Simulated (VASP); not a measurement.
# InGe: phonons from a supercell

Aim: the phonon dispersion and thermal properties of InGe. The cell is invented: it takes the structure of a Materials Project entry for GeSb (space group 123 there), with some of its atoms replaced by other elements, volume scaled by an estimate. It may not be a known or stable phase.

Program: VASP 6.6.1. Level of theory: r2SCAN; plane waves and PAW (In, Ge); invented cell. Results are calculated unless marked as measured.

Most raw output is cut from this account.

**1. The structure**

Symmetry: P4/mmm, No. 123, tetragonal system. The conventional cell has a = 2.899 Å, b = 2.899 Å, c = 5.766 Å, α = 90.00°, β = 90.00°, γ = 90.00°. Nearest to In lie 2 Ge at 2.88 Å and 4 In at 2.90 Å. Ge has 2 In at 2.88 Å and 4 Ge at 2.90 Å nearest. It derives from GeSb. it takes the structure of a Materials Project entry for GeSb (space group 123 there), with some of its atoms replaced by other elements, volume scaled by an estimate. Farther neighbours are not listed.

**2. Relax the host**

Cell and atoms are relaxed first, so that later runs start from this functional's own cell.

The input, INCAR:

```
SYSTEM = InGe
PREC = Accurate
ENCUT = 350
EDIFF = 1E-06
NELM = 120
ISMEAR = 0
SIGMA = 0.05
LREAL = .FALSE.
ALGO = Normal
METAGGA = R2SCAN
LASPH = .TRUE.
NBANDS = 9
LORBIT = 11
LWAVE = .FALSE.
LCHARG = .FALSE.
KPAR = 4
IBRION = 2
NSW = 40
ISIF = 3
EDIFFG = -0.02
POTIM = 0.4
```

The input, POSCAR:

```
InGe
1.0
    2.8992530000      0.0000000000      0.0000000000
    0.0000000000      2.8992530000      0.0000000000
    0.0000000000      0.0000000000      5.7657250000
In Ge
1 1
Direct
    0.0000000000      0.0000000000      0.5000000000
    0.0000000000      0.0000000000      0.0000000000
```

The input, KPOINTS:

```
Automatic mesh
0
Gamma
7 7 4
0 0 0
```

Potentials, in the order of the species: In and Ge (PBE family, release 64).

Launch:

```bash
mpirun -np 4 vasp_std
```

Wall time 23 s (4 MPI ranks of AMD EPYC 9R14 (Zen 4), shared host); peak memory 0.55 GiB.

This run has no spin polarisation. Its electron count is odd, so without a moment it is a metal by construction. The k-mesh is coarse for a metal. The PAW data sets were made with PBE, which is usual practice but a small mismatch for other functionals. The data sets In and Ge keep the semicore shell frozen, which is cheaper and a little less accurate. The run keeps the 16 symmetry operations of its start, so it cannot find a distortion of lower symmetry.

Step by step:

| step | energy less that of the first step (eV) | largest force (eV/Å) | pressure (GPa) | volume (Å³) |
| --- | --- | --- | --- | --- |
| 1 | 0.0000 | 0.0000 | -1.20 | 48.46 |
| 2 | -0.0255 | 0.0000 | -0.36 | 47.44 |
| 3 | -0.0266 | 0.0000 | 0.10 | 47.13 |
| 4 | -0.0268 | 0.0000 | -0.03 | 47.21 |

| conventional cell, symmetrised | before | after | change |
| --- | --- | --- | --- |
| a (Å) | 2.899 | 2.909 | +0.3 % |
| b (Å) | 2.899 | 2.909 | +0.3 % |
| c (Å) | 5.766 | 5.578 | -3.3 % |
| volume (Å³/atom) | 24.23 | 23.61 | -2.6 % |

Final coordinates:

```xyz
2
Lattice="2.9093 0.0000 0.0000 0.0000 2.9093 0.0000 0.0000 0.0000 5.5781" Properties=species:S:1:pos:R:3 pbc="T T T"
In    0.0000    0.0000    2.7890
Ge    0.0000    0.0000    0.0000
```

This step gave:

```
electronic cycles       : 29
electrons               : 7
free energy (TOTEN)     : -35.83 eV
energy at zero smearing : -35.83 eV
Fermi energy            : 4.333 eV
pressure                : -0.02669 GPa
metallic                : yes
```

The run ended after 4 ionic steps, 0.027 eV below its first step, once forces and stress met EDIFFG = -0.02.

**3. Tight relaxation**

Force constants are second derivatives, so residual forces and stress must first be far smaller than in an ordinary relaxation. Mesh or cutoff differ from the step before, as the input shows, which can move the cell too.

The input, INCAR:

```
SYSTEM = InGe
PREC = Accurate
ENCUT = 350
EDIFF = 1E-08
NELM = 120
ISMEAR = 1
SIGMA = 0.2
LREAL = .FALSE.
ALGO = Normal
METAGGA = R2SCAN
LASPH = .TRUE.
NBANDS = 9
LORBIT = 11
LWAVE = .FALSE.
LCHARG = .FALSE.
KPAR = 4
IBRION = 1
NSW = 30
ISIF = 3
EDIFFG = -0.002
POTIM = 0.4
```

The input, POSCAR:

```
InGe
1.0
    2.9092738129      0.0000000000      0.0000000000
    0.0000000000      2.9092738129      0.0000000000
    0.0000000000      0.0000000000      5.5780636580
In Ge
1 1
Direct
    0.0000000000      0.0000000000      0.5000000000
    0.0000000000      0.0000000000      0.0000000000
```

The input, KPOINTS:

```
Automatic mesh
0
Gamma
11 11 6
0 0 0
```

Launch:

```bash
mpirun -np 4 vasp_std
```

Run time: 59 s. Hardware: 4 MPI ranks; peak memory 0.62 GiB; 3.9 min of CPU time.

The steps of the relaxation:

| step | energy less that of the first step (eV) | largest force (eV/Å) | pressure (GPa) | volume (Å³) |
| --- | --- | --- | --- | --- |
| 1 | 0.0000 | 0.0000 | 0.65 | 47.21 |
| 2 | -0.0209 | 0.0000 | -0.19 | 47.73 |
| 3 | -0.0269 | 0.0000 | -0.02 | 47.42 |
| 4 | -0.0277 | 0.0000 | -0.02 | 47.45 |
| 5 | -0.0277 | 0.0000 | 0.00 | 47.43 |

| conventional cell, symmetrised | before | after | change |
| --- | --- | --- | --- |
| a (Å) | 2.909 | 2.867 | -1.4 % |
| b (Å) | 2.909 | 2.867 | -1.4 % |
| c (Å) | 5.578 | 5.770 | +3.4 % |
| volume (Å³/atom) | 23.61 | 23.72 | +0.5 % |

The relaxed structure:

```xyz
2
Lattice="2.8671 0.0000 0.0000 0.0000 2.8671 0.0000 0.0000 0.0000 5.7702" Properties=species:S:1:pos:R:3 pbc="T T T"
In    0.0000    0.0000    2.8851
Ge    0.0000    0.0000    0.0000
```

Numbers from this step:

| Item | Value |
| --- | --- |
| electronic cycles | 47 |
| free energy (TOTEN) | -35.81 eV |
| energy at zero smearing | -35.81 eV |
| Fermi energy | 4.282 eV |
| pressure | -0.001642 GPa |

The run ended after 5 ionic steps, 0.028 eV below its first step, once forces and stress met EDIFFG = -0.002.

**4. Force constants in the supercell**

System of this step: InGe. Symmetry: P4/mmm, No. 123, tetragonal system. Conventional cell: a = 2.867 Å, b = 2.867 Å, c = 5.770 Å, α = 90.00°, β = 90.00°, γ = 90.00°. Nearest to In lie 4 In at 2.87 Å and 2 Ge at 2.89 Å. Nearest to Ge lie 4 Ge at 2.87 Å and 2 In at 2.89 Å. it takes the structure of a Materials Project entry for GeSb (space group 123 there), with some of its atoms replaced by other elements, volume scaled by an estimate. Farther neighbours are not listed.

Each independent atom is moved by 0.015 Å both ways; the forces give the force constants out to half the supercell.

The input, INCAR:

```
SYSTEM = InGe
PREC = Accurate
ENCUT = 350
EDIFF = 1E-07
NELM = 120
ISMEAR = 1
SIGMA = 0.2
LREAL = Auto
ALGO = Normal
METAGGA = R2SCAN
LASPH = .TRUE.
LWAVE = .FALSE.
LCHARG = .FALSE.
KPAR = 4
IBRION = 6
NSW = 1
NFREE = 2
POTIM = 0.015
ISIF = 0
ADDGRID = .TRUE.
```

The input, POSCAR:

```
InGe
1.0
    8.6012826444      0.0000000000      0.0000000000
    0.0000000000      8.6012826444      0.0000000000
    0.0000000000      0.0000000000     11.5404709968
In Ge
18 18
Direct
    0.0000000000      0.0000000000      0.2500000000
    0.0000000000      0.0000000000      0.7500000000
    0.0000000000      0.3333333333      0.2500000000
    0.0000000000      0.3333333333      0.7500000000
    0.0000000000      0.6666666667      0.2500000000
    0.0000000000      0.6666666667      0.7500000000
    0.3333333333      0.0000000000      0.2500000000
    0.3333333333      0.0000000000      0.7500000000
    0.3333333333      0.3333333333      0.2500000000
    0.3333333333      0.3333333333      0.7500000000
    0.3333333333      0.6666666667      0.2500000000
    0.3333333333      0.6666666667      0.7500000000
    0.6666666667      0.0000000000      0.2500000000
    0.6666666667      0.0000000000      0.7500000000
    0.6666666667      0.3333333333      0.2500000000
    0.6666666667      0.3333333333      0.7500000000
    0.6666666667      0.6666666667      0.2500000000
    0.6666666667      0.6666666667      0.7500000000
    0.0000000000      0.0000000000      0.0000000000
    0.0000000000      0.0000000000      0.5000000000
    0.0000000000      0.3333333333      0.0000000000
    0.0000000000      0.3333333333      0.5000000000
    0.0000000000      0.6666666667      0.0000000000
    0.0000000000      0.6666666667      0.5000000000
    0.3333333333      0.0000000000      0.0000000000
    0.3333333333      0.0000000000      0.5000000000
    0.3333333333      0.3333333333      0.0000000000
    0.3333333333      0.3333333333      0.5000000000
    0.3333333333      0.6666666667      0.0000000000
    0.3333333333      0.6666666667      0.5000000000
    0.6666666667      0.0000000000      0.0000000000
    0.6666666667      0.0000000000      0.5000000000
    0.6666666667      0.3333333333      0.0000000000
    0.6666666667      0.3333333333      0.5000000000
    0.6666666667      0.6666666667      0.0000000000
    0.6666666667      0.6666666667      0.5000000000
```

The input, KPOINTS:

```
Automatic mesh
0
Gamma
4 4 3
0 0 0
```

Launch:

```bash
mpirun -np 4 vasp_std
```

Wall time 40 min (4 MPI ranks); peak memory 5.2 GiB; 2.6 h of CPU time.

The last energy, forces, stress and levels in OUTCAR belong to the last displaced cell, not to the cell of POSCAR.

Numbers from this step:

```yaml
electrons: 126
lowest_frequency: -65.24 cm⁻¹
highest_frequency: 181.1 cm⁻¹
dynamically_stable: no
```

No long-range dipole term. The phonon branches at the labelled points (cm⁻¹):

| point | branch 1 | branch 2 | branch 3 | branch 4 | branch 5 | branch 6 |
| --- | --- | --- | --- | --- | --- | --- |
| Γ | 0 | 0 | 0 | 33 | 33 | 168 |
| 0.47 of the way | -20 | -5 | 51 | 76 | 122 | 161 |
| X | -35 | -11 | 70 | 109 | 153 | 181 |
| 0.47 of the way | 6 | 32 | 71 | 103 | 148 | 171 |
| M | -61 | -61 | -2 | 143 | 159 | 159 |
| 0.53 of the way | 8 | 51 | 69 | 109 | 118 | 155 |
| Γ | 0 | 0 | 0 | 33 | 33 | 168 |
| 0.47 of the way | 18 | 18 | 34 | 34 | 64 | 157 |
| Z | 28 | 28 | 36 | 36 | 121 | 124 |
| 0.47 of the way | 10 | 48 | 79 | 105 | 116 | 119 |
| R | -28 | 59 | 76 | 111 | 115 | 172 |
| 0.47 of the way | 6 | 65 | 73 | 89 | 109 | 165 |
| A | -65 | -65 | 47 | 77 | 156 | 156 |
| 0.47 of the way | 33 | 68 | 83 | 102 | 119 | 126 |
| Z | 28 | 28 | 36 | 36 | 121 | 124 |
| jump to X | -35 | -11 | 70 | 109 | 153 | 181 |
| 0.53 of the way | -31 | 44 | 64 | 112 | 136 | 176 |
| R | -28 | 59 | 76 | 111 | 115 | 172 |
| jump to M | -61 | -61 | -2 | 143 | 159 | 159 |
| 0.47 of the way | -63 | -63 | 9 | 122 | 158 | 158 |
| A | -65 | -65 | 47 | 77 | 156 | 156 |

The phonon density of states has structure finer than the step of the table below, so its rows give means over 10 cm⁻¹, whole bins alone (the curve runs from -89.1 to 205 cm⁻¹). Peaks (cm⁻¹: height): 10.9: 0.0507, 46.2: 0.0637, 87.4: 0.0341, 156.5: 0.0471.

Table of phonon density of states by frequency; means over each step:

| frequency (cm⁻¹) | phonon density of states (states/cm⁻¹/cell) |
| --- | --- |
| -80 | 0 |
| -70 | 4.8e-5 |
| -60 | 0.00528 |
| -50 | 0.00644 |
| -40 | 0.00538 |
| -30 | 0.00713 |
| -20 | 0.00684 |
| -10 | 0.00693 |
| 0 | 0.00910 |
| 10 | 0.0234 |
| 20 | 0.0216 |
| 30 | 0.0270 |
| 40 | 0.0451 |
| 50 | 0.0548 |
| 60 | 0.0439 |
| 70 | 0.0388 |
| 80 | 0.0282 |
| 90 | 0.0300 |
| 100 | 0.0282 |
| 110 | 0.0262 |
| 120 | 0.0240 |
| 130 | 0.0276 |
| 140 | 0.0339 |
| 150 | 0.0428 |
| 160 | 0.0373 |
| 170 | 0.0176 |
| 180 | 0.00337 |
| 190 | 0 |

**5. Results**

```yaml
highest_frequency: 181 cm⁻¹
lowest_frequency: -65.2 cm⁻¹
```

In words: The spectrum reaches 181 cm⁻¹, and its lowest point lies at -65 cm⁻¹. Imaginary modes (printed as negative) make the structure unstable in the harmonic picture at these settings. Where their wave vectors fit the supercell they are computed directly; elsewhere they may come from the interpolation. Frequencies between the wave vectors that fit the supercell are interpolated.

[Lines on the potential files, build, host, timing and source positions are cut from VASP's logs without a mark.]

[Logs are printed without paths, hosts, clocks, repeated set-up lines and the standing remarks that a program may print on its own settings, such as how far it seeks lower states.]

[Hosts, paths, dates, database ids (printed as entryN), source tags and the programs' standing remarks are cut or masked in the printed files.]

[Runs that stopped without an error message from VASP are left out.]
